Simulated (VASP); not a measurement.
# Zr: convergence, core levels, initial state

Zr, slab, 7 atoms in the cell. PBEsol, core levels, initial state; PAW potentials Zr_sv (PBE set). VASP 6.6.1.

Wanted: core level below the reference within 0.02 eV.

POSCAR:
```
Zr
1.0
    3.2319982225      0.0000000000      0.0000000000
   -1.6159991113      2.7989925656      0.0000000000
    0.0000000000      0.0000000000     30.4410000000
Zr
7
Direct
    0.6666666667      0.3333333334      0.2463782399
    0.3333333333      0.6666666666      0.3309188266
    0.6666666667      0.3333333334      0.4154594133
    0.3333333333      0.6666666666      0.5000000000
    0.6666666667      0.3333333334      0.5845405867
    0.3333333333      0.6666666666      0.6690811734
    0.6666666667      0.3333333334      0.7536217601
```

The series start from ENCUT (eV): 350; k mesh: 14 × 14 × 1; EDIFF (eV): 1e-7; PREC: Accurate; LREAL: no; ALGO: Normal. Each series keeps the choices made before it, and each single choice may use up half of a tolerance.

## ENCUT (eV)

| ENCUT (eV) | Core level below the reference, largest deviation (eV) | SCF iterations | Time (s) |
|---|---|---|---|
| 250 | 0.044 | 35 | 55 |
| 300 | 0.051 | 37 | 68 |
| 350 | 0.026 | 36 | 97 |
| 400 | 0.007 | 35 | 123 |
| 500 | 0.003 | 37 | 131 |
| 600 (reference) | 0.000 | 36 | 199 |

Chosen: 400, the loosest value from which every tighter one stays within half of the tolerance.

## k mesh

| k mesh | Core level below the reference, largest deviation (eV) | SCF iterations | Time (s) |
|---|---|---|---|
| 3 × 3 × 1 | 0.123 | 62 | 48 |
| 4 × 4 × 1 | 0.074 | 42 | 31 |
| 5 × 5 × 1 | 0.070 | 35 | 40 |
| 6 × 6 × 1 | 0.032 | 34 | 40 |
| 8 × 8 × 1 | 0.068 | 48 | 74 |
| 9 × 9 × 1 | 0.021 | 38 | 63 |
| 11 × 11 × 1 | 0.035 | 41 | 95 |
| 14 × 14 × 1 | 0.019 | 35 | 123 |
| 17 × 17 × 1 | 0.023 | 33 | 150 |
| 19 × 19 × 1 (reference) | 0.000 | 35 | 184 |

Chosen: 19 × 19 × 1; the next looser run is off by more than half of the tolerance, so convergence isn't shown beyond this value.

## EDIFF (eV)

| EDIFF (eV) | Core level below the reference, largest deviation (eV) | SCF iterations | Time (s) |
|---|---|---|---|
| 0.0001 | 0.001 | 25 | 123 |
| 1e-5 | 0.001 | 30 | 128 |
| 1e-6 | 0.000 | 34 | 145 |
| 1e-7 | 0.000 | 35 | 184 |
| 1e-8 (reference) | 0.000 | 37 | 164 |

Chosen: 0.0001.

## PREC

| PREC | Core level below the reference, largest deviation (eV) | SCF iterations | Time (s) |
|---|---|---|---|
| Accurate | 0.000 | 25 | 123 |
| Normal | 0.000 | 25 | 57 |

Chosen: Normal, the fastest of those that stay within half of the tolerance.

## LREAL

| LREAL | Core level below the reference, largest deviation (eV) | SCF iterations | Time (s) |
|---|---|---|---|
| no | 0.000 | 25 | 57 |
| Auto | 0.000 | 25 | 58 |

Chosen: no; no other choice that stays within half of the tolerance saves 30 % of the time.

## ALGO

| ALGO | Core level below the reference, largest deviation (eV) | SCF iterations | Time (s) |
|---|---|---|---|
| Normal | 0.000 | 25 | 57 |
| Fast | 0.002 | 31 | 69 |
| All | 0.158 | 75 | 166 |

Chosen: Normal.

## All choices together

| Input | Core level below the reference, largest deviation (eV) | Time (s) |
|---|---|---|
| defaults, on a 11 × 11 × 1 mesh (naive) | 0.040 | 12 |
| chosen settings | 0.007 | 57 |
| reference settings throughout | 0.000 | 335 |

The chosen settings stay within the tolerance of the reference run, but the reference itself isn't shown to be converged in: k mesh.

Values of the reference run: Core level below the reference: 169.2, 168.8, 168.8, 168.9, 168.8, 168.8, 169.2 eV below the Fermi level.

## The input

INCAR:
```
  GGA = PS
  PREC = Normal
  ENCUT = 400
  EDIFF = 1E-4
  LREAL = False
  LASPH = True
  ALGO = Normal
  NELM = 120
  LWAVE = False
  LCHARG = False
  ISMEAR = 0
  SIGMA = 0.02
  ICORELEVEL = 1
  KPAR = 4
```

KPOINTS:
```
Automatic mesh
0
Gamma
  19 19 1
  0 0 0
```

Commands:
```
cat potpaw_PBE.64/Zr_sv/POTCAR > POTCAR
mpirun -np 4 vasp_std > vasp.out
```

Limits: Levels are depths of Zr 3d below the Fermi level, elements in the POSCAR's order; the Zr sites differ; a column by element shows the first atom in the POSCAR; at EDIFF = 0.0001 other algorithms end up to 7.9 times the tolerance apart, so this threshold passes by luck, and a tighter one is safer.

The chosen input took VASP 6.6.1 57 s on 4 cores (AMD EPYC 9R45 (Zen 5)), a shared host.

## An input that fails: one k point for a small cell

It runs to its end, but against the unchanged starting input it is off by 0.311 eV in the core level below the reference.

k mesh: 14 × 14 × 1 becomes 1 × 1 × 1.

Changes against the starting input:
```
- KPAR = 4
```
